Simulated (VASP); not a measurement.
# NaMgF3 (P4/mmm) in VASP: notebook

Runs on NaMgF3. Level: PBEsol. Tasks: single point.

All numbers are computed with VASP 6.6.1; they aren't measurements. Logs are shortened: lines on timing, memory, paths and dates and some standing lists are left out, and cuts for length are marked.

### Step 1. The cell of the first run

The structure is tetragonal, space group P4/mmm (No. 123). The conventional cell has a = 3.951 Å, b = 3.951 Å, c = 3.793 Å, α = 90.00°, β = 90.00°, γ = 90.00°. Within 3.6 Å of Na (site symmetry 4/mmm) lie 12 F at 2.74 to 2.79 Å and 8 Mg at 3.38 Å. Within 2.5 Å of Mg (site symmetry 4/mmm) lie 6 F at 1.90 to 1.98 Å. Within 2.5 Å of F (site symmetry 4/mmm) lie 2 Mg at 1.90 Å. F (site symmetry mmm) has 2 Mg at 1.98 Å within 2.6 Å.

### Step 2. Single point, PBEsol (strain +0.000 along x and y, -0.040 along z)

INCAR reads:

```
PREC = Accurate
ENCUT = 520
EDIFF = 1E-7
ISMEAR = 0
SIGMA = 0.05
LREAL = False
LASPH = True
NELM = 100
ALGO = Normal
ISIF = 2
LWAVE = False
LCHARG = True
GGA = PS
LELF = True
LVHAR = True
NBANDS = 23
```

KPOINTS reads:

```
Automatic mesh
0
Gamma
  6 6 6
```

POSCAR reads:

```
NaMgF3
1.0
    3.9508390000      0.0000000000      0.0000000000
    0.0000000000      3.9508390000      0.0000000000
    0.0000000000      0.0000000000      3.7928054400
Na Mg F
1 1 3
Direct
    0.0000000000      0.0000000000      0.0000000000
    0.5000000000      0.5000000000      0.5000000000
    0.5000000000      0.5000000000      0.0000000000
    0.5000000000      0.0000000000      0.5000000000
    0.0000000000      0.5000000000      0.5000000000
```

Potentials or basis: VASP PAW PBE potentials, release 64 (Na_pv, Mg, F).

Started as:

```
$ cat potpaw_PBE.64/Na_pv/POTCAR potpaw_PBE.64/Mg/POTCAR potpaw_PBE.64/F/POTCAR > POTCAR
$ mpirun -np 1 vasp_std > vasp.out
```

OUTCAR:

```text
PREC = Accurate
   ENCUT = 520
   EDIFF = 1E-7
   ISMEAR = 0
   LREAL = False
   LASPH = True
   NELM = 100
   ISIF = 2
   GGA = PS

 ion  position               nearest neighbor table
   1  0.000  0.000  0.000-
   2  0.500  0.500  0.500-   3 1.90   3 1.90   5 1.98   4 1.98   4 1.98   5 1.98
   3  0.500  0.500  0.000-   2 1.90   2 1.90
   4  0.500  0.000  0.500-   2 1.98   2 1.98
   5  0.000  0.500  0.500-   2 1.98   2 1.98

  LATTYP: Found a simple tetragonal cell.
 ALAT       =     3.9508390000
 C/A-ratio  =     0.9600000000

  Lattice vectors:

 A1 = (   3.9508390000,   0.0000000000,   0.0000000000)
 A2 = (   0.0000000000,   3.9508390000,   0.0000000000)
 A3 = (   0.0000000000,   0.0000000000,   3.7928054400)

Analysis of symmetry for initial positions (statically):
=====================================================================
 Subroutine PRICEL returns:
 Original cell was already a primitive cell.

 Routine SETGRP: Setting up the symmetry group for a
 simple tetragonal supercell.

 Subroutine GETGRP returns: Found 16 space group operations
 (whereof 16 operations were pure point group operations)
 out of a pool of 16 trial point group operations.

The static configuration has the point symmetry D_4h.

Analysis of symmetry for dynamics (positions and initial velocities):
=====================================================================
 Subroutine PRICEL returns:
 Original cell was already a primitive cell.

 Routine SETGRP: Setting up the symmetry group for a
 simple tetragonal supercell.

 Subroutine GETGRP returns: Found 16 space group operations
 (whereof 16 operations were pure point group operations)
 out of a pool of 16 trial point group operations.

The dynamic configuration has the point symmetry D_4h.

 Subroutine INISYM returns: Found 16 space group operations
 (whereof 16 operations are pure point group operations),
 and found     1 'primitive' translations

----------------------------------------------------------------------------------------

                                     Primitive cell

  volume of cell :      59.2024

  direct lattice vectors                    reciprocal lattice vectors
     3.950839000  0.000000000  0.000000000     0.253110795  0.000000000  0.000000000
     0.000000000  3.950839000  0.000000000     0.000000000  0.253110795  0.000000000
     0.000000000  0.000000000  3.792805440     0.000000000  0.000000000  0.263657078

  length of vectors
     3.950839000  3.950839000  3.792805440     0.253110795  0.253110795  0.263657078

  position of ions in fractional coordinates (direct lattice)
     0.000000000  0.000000000  0.000000000
     0.500000000  0.500000000  0.500000000
     0.500000000  0.500000000  0.000000000
     0.500000000  0.000000000  0.500000000
     0.000000000  0.500000000  0.500000000

  ion indices of the primitive-cell ions
   primitive index   ion index
                 1           1
                 2           2
                 3           3
                 4           4
                 5           5

----------------------------------------------------------------------------------------

 KPOINTS: Automatic mesh

Automatic generation of k-mesh.
 Grid dimensions read from file:
 generate k-points for:    6    6    6

 Generating k-lattice:

  Cartesian coordinates                     Fractional coordinates (reciprocal lattice)
     0.042185132  0.000000000  0.000000000     0.166666667  0.000000000  0.000000000
     0.000000000  0.042185132  0.000000000     0.000000000  0.166666667  0.000000000
     0.000000000  0.000000000  0.043942846     0.000000000  0.000000000  0.166666667

  Length of vectors
     0.042185132  0.042185132  0.043942846

  Shift w.r.t. Gamma in fractional coordinates (k-lattice)
     0.000000000  0.000000000  0.000000000

 Subroutine IBZKPT returns following result:
 ===========================================

 Found     40 irreducible k-points:

 Following reciprocal coordinates:
            Coordinates               Weight
  0.000000  0.000000  0.000000      1.000000
  0.166667  0.000000  0.000000      4.000000
  0.333333  0.000000  0.000000      4.000000
  0.500000  0.000000  0.000000      2.000000
  0.166667  0.166667  0.000000      4.000000
  0.333333  0.166667  0.000000      8.000000
[... 16 lines left out ...]
  0.333333  0.000000  0.333333      8.000000
  0.500000  0.000000  0.333333      4.000000
 [... further k-points ...]
   k-points           NKPTS =     40   k-points in BZ     NKDIM =     40   number of bands    NBANDS=     23
   number of dos      NEDOS =    301   number of ions     NIONS =      5
   total plane-waves  NPLWV =  25200
   dimension x,y,z NGX =    30 NGY =   30 NGZ =   28
   dimension x,y,z NGXF=    60 NGYF=   60 NGZF=   56
   ions per type =               1   1   3
   NGX,Y,Z   is equivalent  to a cutoff of  12.62, 12.62, 12.27 a.u.
   NGXF,Y,Z  is equivalent  to a cutoff of  25.25, 25.25, 24.55 a.u.
 SYSTEM =  unknown system
   PREC   = accura    normal or accurate (medium, high low for compatibility)
   ISTART =      0    job   : 0-new  1-cont  2-samecut
   ICHARG =      2    charge: 1-file 2-atom 10-const
   ISPIN  =      1    spin polarized calculation?
   LNONCOLLINEAR =      F non collinear calculations
   LSORBIT =      F    spin-orbit coupling
   LASPH  =      T    aspherical Exc in radial PAW
   ENCUT  =  520.0 eV  38.22 Ry    6.18 a.u.   7.35  7.35  7.05*2*pi/ulx,y,z
   NELM   =    100;   NELMIN=  2; NELMDL= -5     # of ELM steps
   EDIFF  = 0.1E-06   stopping-criterion for ELM
   LREAL  =      F    real-space projection
   EDIFFG = 0.1E-05   stopping-criterion for IOM
   NSW    =      0    number of steps for IOM
   IBRION =     -1    ionic relax: 0-MD 1-quasi-New 2-CG
   NFREE  =      0    steps in history (QN), initial steepest desc. (CG)
   ISIF   =      2    stress and relaxation
   ISYM   =      2    0-nonsym 1-usesym 2-fastsym
   POTIM  = 0.5000    time-step for ionic-motion
   TEBEG  =    0.0;   TEEND  =   0.0 temperature during run
   PSTRESS=    0.0 pullay stress
   NELECT =      30.0000    total number of electrons
   NUPDOWN=      -1.0000    fix difference up-down
   EMIN   =  10.00;   EMAX   =-10.00  energy-range for DOS
   EFERMI =   0.00;   METHOD = LEGACY
   ISMEAR =     0;   SIGMA  =   0.05  broadening in eV -4-tet -1-fermi 0-gaus
   EFERMI_NEDOS =   21; number of points for ismear=-14 and -15
   IALGO  =     38    algorithm
   IMIX   =      4    mixing-type and parameters
     AMIX     =   0.40;   BMIX     =  1.00
     AMIX_MAG =   1.60;   BMIX_MAG =  1.00
  volume/ion in A,a.u.               =      11.84        79.90
  Fermi-wavevector in a.u.,A,eV,Ry     =   1.305175  2.466424 23.177287  1.703483
  Thomas-Fermi vector in A             =   2.436062
   LORBIT       =      0    0 simple, 1 ext, 2 COOP (PROOUT), +10 PAW based schemes
   GGA     = PS    functional components
   LHFCALC =     F    Hartree Fock is set to
   AEXX    =    0.0000 exact exchange contribution
   IVDW    =     0    specifies the selected vdW correction
   LEPSILON=     F    determine dielectric tensor
   LRPA    =     F    only Hartree local field effects (RPA)
 non-spin polarized calculation
 Gauss-broadening in eV      SIGMA  =   0.05
  energy-cutoff  :      520.00
  volume of cell :       59.20
 maximum number of plane-waves:      1618
 NGX is ok and might be reduce to    30
   NGX = 15   NGY = 15   NGZ = 15

 number of electron      29.9999973 magnetization

 Free energy of the ion-electron system (eV)
  ---------------------------------------------------
  ext. energy  EPLUGINS =         0.00000000
  ---------------------------------------------------
  free energy    TOTEN  =       -24.99127978 eV

  energy without entropy =      -24.99127978  energy(sigma->0) =      -24.99127978

 E-fermi :  -1.3033     XC(G=0):  -9.5465

 val. band max:       -1.5208583172   @ k =   0.5000   0.5000   0.5000
 cond. band min:       4.4708940696   @ k =   0.0000   0.0000   0.0000
 fundamental gap:      5.9917523868
 Fermi energy:        -1.3032662690

 k-point     1 :       0.0000    0.0000    0.0000
  band No.  band energies     occupation
      1     -21.8450      2.00000
      2     -21.5233      2.00000
      3     -21.5233      2.00000
      4     -21.5202      2.00000
      5     -21.0104      2.00000
      6     -20.9334      2.00000
[... 15 lines left out ...]
     22      14.3258      0.00000
     23      14.6009      0.00000

 k-point     2 :       0.1667    0.0000    0.0000
  band No.  band energies     occupation
      1     -21.8376      2.00000
      2     -21.5229      2.00000
      3     -21.5198      2.00000
      4     -21.4938      2.00000
      5     -21.0214      2.00000
      6     -20.9495      2.00000
[... 15 lines left out ...]
     22      14.6181      0.00000
     23      15.0461      0.00000

 k-point     3 :       0.3333    0.0000    0.0000
  band No.  band energies     occupation
      1     -21.8300      2.00000
      2     -21.5221      2.00000
      3     -21.5190      2.00000
      4     -21.4035      2.00000
      5     -21.0831      2.00000
      6     -20.9647      2.00000
[... 15 lines left out ...]
     22      14.9196      0.00000
     23      15.6446      0.00000
[... 495 lines left out ...]
 k-point    23 :       0.3333    0.0000    0.3333
  band No.  band energies     occupation
      1     -21.7027      2.00000
      2     -21.5912      2.00000
      3     -21.5204      2.00000
      4     -21.3187      2.00000
      5     -21.1106      2.00000
      6     -21.0153      2.00000
[... 15 lines left out ...]
     22      15.2490      0.00000
     23      15.4650      0.00000

 k-point    24 :       0.5000    0.0000    0.3333
  band No.  band energies     occupation
      1     -21.6870      2.00000
      2     -21.5931      2.00000
      3     -21.5200      2.00000
      4     -21.2783      2.00000
      5     -21.0936      2.00000
      6     -21.0736      2.00000
[... 15 lines left out ...]
     22      15.4694      0.00000
     23      15.9122      0.00000

 [... further k-points ...]

------------------------ aborting loop because EDIFF is reached ----------------------------------------

  FORCE on cell =-STRESS in cart. coord.  units (eV):
  Direction    XX          YY          ZZ          XY          YZ          ZX
  --------------------------------------------------------------------------------------
  -------------------------------------------------------------------------------------
  Total       -0.5698049     -0.5698049      1.4452472      0.0000000      0.0000000      0.0000000
  in kB      -15.4204663    -15.4204663     39.1123111      0.0000000      0.0000000      0.0000000
  external PRESSURE =       2.7571262 kB  Pullay stress =       0.0000000 kB

 VOLUME and BASIS-vectors are now :
 -----------------------------------------------------------------------------
  energy-cutoff  :      520.00
  volume of cell :       59.20
      direct lattice vectors                 reciprocal lattice vectors
     3.950839000  0.000000000  0.000000000     0.253110795  0.000000000  0.000000000
     0.000000000  3.950839000  0.000000000     0.000000000  0.253110795  0.000000000
     0.000000000  0.000000000  3.792805440     0.000000000  0.000000000  0.263657078

 POSITION                                       TOTAL-FORCE (eV/Angst)
 -----------------------------------------------------------------------------------
      0.00000      0.00000      0.00000         0.000000      0.000000      0.000000
      1.97542      1.97542      1.89640         0.000000      0.000000      0.000000
      1.97542      1.97542      0.00000         0.000000      0.000000      0.000000
      1.97542      0.00000      1.89640         0.000000      0.000000      0.000000
      0.00000      1.97542      1.89640         0.000000      0.000000      0.000000
 -----------------------------------------------------------------------------------
    total drift:                                0.000000      0.000000     -0.000000

  FREE ENERGIE OF THE ION-ELECTRON SYSTEM (eV)
  ---------------------------------------------------
  free  energy   TOTEN  =       -24.9912797805 eV

  energy  without entropy=      -24.9912797805  energy(sigma->0) =      -24.99127978
```

It took 33 s on 1 thread of Intel Xeon Platinum 8488C (Sapphire Rapids), shared host; peak memory 0.19 GiB.

Results:

| Item | Value |
| --- | --- |
| Free energy | -24.9913 eV |
| Pressure | 0.3 GPa |
| Band gap on the k mesh | 5.99 eV (least direct gap 6.45 eV) |

Stress tensor (GPa, compression positive):
```
-1.54  0.00  0.00
 0.00 -1.54  0.00
 0.00  0.00  3.91
```

Caveat: the cell differs from its parent crystal (strain +0.000 along x and y, -0.040 along z); the stress differs along the axes, from -2 to 4 GPa; the PAW data sets were made with another functional, which shifts forces and pressure a little. A k mesh can miss the band edges.

### Step 3. Single point, PBEsol (strain +0.000 along x and y, +0.040 along z)

INCAR reads:

```
SYSTEM = NaMgF3
ALGO = Normal
EDIFF = 1E-6
ENCUT = 520
GGA = PS
ISIF = 2
ISMEAR = 0
LASPH = .True.
LCHARG = .False.
LREAL = .False.
LWAVE = .False.
NBANDS = 23
NELM = 100
PREC = Accurate
SIGMA = 0.05
```

KPOINTS reads:

```
k-points
0
Gamma
  6 6 6
  0 0 0
```

Edit POSCAR of step 2 so:

```diff
@@ -4,3 +4,3 @@
     0.0000000000      3.9508390000      0.0000000000
-    0.0000000000      0.0000000000      3.7928054400
+    0.0000000000      0.0000000000      4.1088725600
 Na Mg F
```

Potentials or basis: VASP PAW PBE potentials, release 64 (Na_pv, Mg, F).

Started as:

```
$ cat potpaw_PBE.64/Na_pv/POTCAR potpaw_PBE.64/Mg/POTCAR potpaw_PBE.64/F/POTCAR > POTCAR
$ mpirun -np 1 vasp_std > vasp.out
```

OUTCAR:

```text
SYSTEM = NaMgF3
   EDIFF = 1E-6
   ENCUT = 520
   GGA = PS
   ISIF = 2
   ISMEAR = 0
   LASPH = .True.
   LREAL = .False.
   NELM = 100
   PREC = Accurate

 ion  position               nearest neighbor table
   1  0.000  0.000  0.000-
   2  0.500  0.500  0.500-   4 1.98   5 1.98   4 1.98   5 1.98   3 2.05   3 2.05
   3  0.500  0.500  0.000-   2 2.05   2 2.05
   4  0.500  0.000  0.500-   2 1.98   2 1.98
[... 828 lines left out ...]
  FORCE on cell =-STRESS in cart. coord.  units (eV):
  Direction    XX          YY          ZZ          XY          YZ          ZX
  --------------------------------------------------------------------------------------
  -------------------------------------------------------------------------------------
  Total       -1.5389194     -1.5389194     -2.7955562      0.0000000      0.0000000      0.0000000
  in kB      -38.4436942    -38.4436942    -69.8356972      0.0000000      0.0000000      0.0000000
  external PRESSURE =     -48.9076952 kB  Pullay stress =       0.0000000 kB

 VOLUME and BASIS-vectors are now :
 -----------------------------------------------------------------------------
  energy-cutoff  :      520.00
  volume of cell :       64.14
      direct lattice vectors                 reciprocal lattice vectors
     3.950839000  0.000000000  0.000000000     0.253110795  0.000000000  0.000000000
     0.000000000  3.950839000  0.000000000     0.000000000  0.253110795  0.000000000
     0.000000000  0.000000000  4.108872560     0.000000000  0.000000000  0.243375764

 POSITION                                       TOTAL-FORCE (eV/Angst)
 -----------------------------------------------------------------------------------
      0.00000      0.00000      0.00000         0.000000      0.000000      0.000000
      1.97542      1.97542      2.05444         0.000000      0.000000      0.000000
      1.97542      1.97542      0.00000         0.000000      0.000000      0.000000
      1.97542      0.00000      2.05444         0.000000      0.000000      0.000000
      0.00000      1.97542      2.05444         0.000000      0.000000      0.000000
 -----------------------------------------------------------------------------------
    total drift:                                0.000000      0.000000     -0.000000

  FREE ENERGIE OF THE ION-ELECTRON SYSTEM (eV)
  ---------------------------------------------------
  free  energy   TOTEN  =       -24.9277530287 eV

  energy  without entropy=      -24.9277530287  energy(sigma->0) =      -24.92775303
```

Run time: 47 s. Hardware: 1 thread of Intel Xeon Platinum 8488C (Sapphire Rapids), shared host; peak memory 0.2 GiB.

What came out:

| Item | Value |
| --- | --- |
| Free energy | -24.9278 eV |
| Pressure | -4.9 GPa |
| Band gap on the k mesh | 5.62 eV (least direct gap 6.06 eV) |

Stress tensor (GPa, compression positive):
```
-3.84  0.00  0.00
 0.00 -3.84  0.00
 0.00  0.00 -6.98
```

Caveat: the cell differs from its parent crystal (strain +0.000 along x and y, +0.040 along z); the cell stands under tension; the PAW data sets were made with another functional, which shifts forces and pressure a little. A k mesh can miss the band edges.
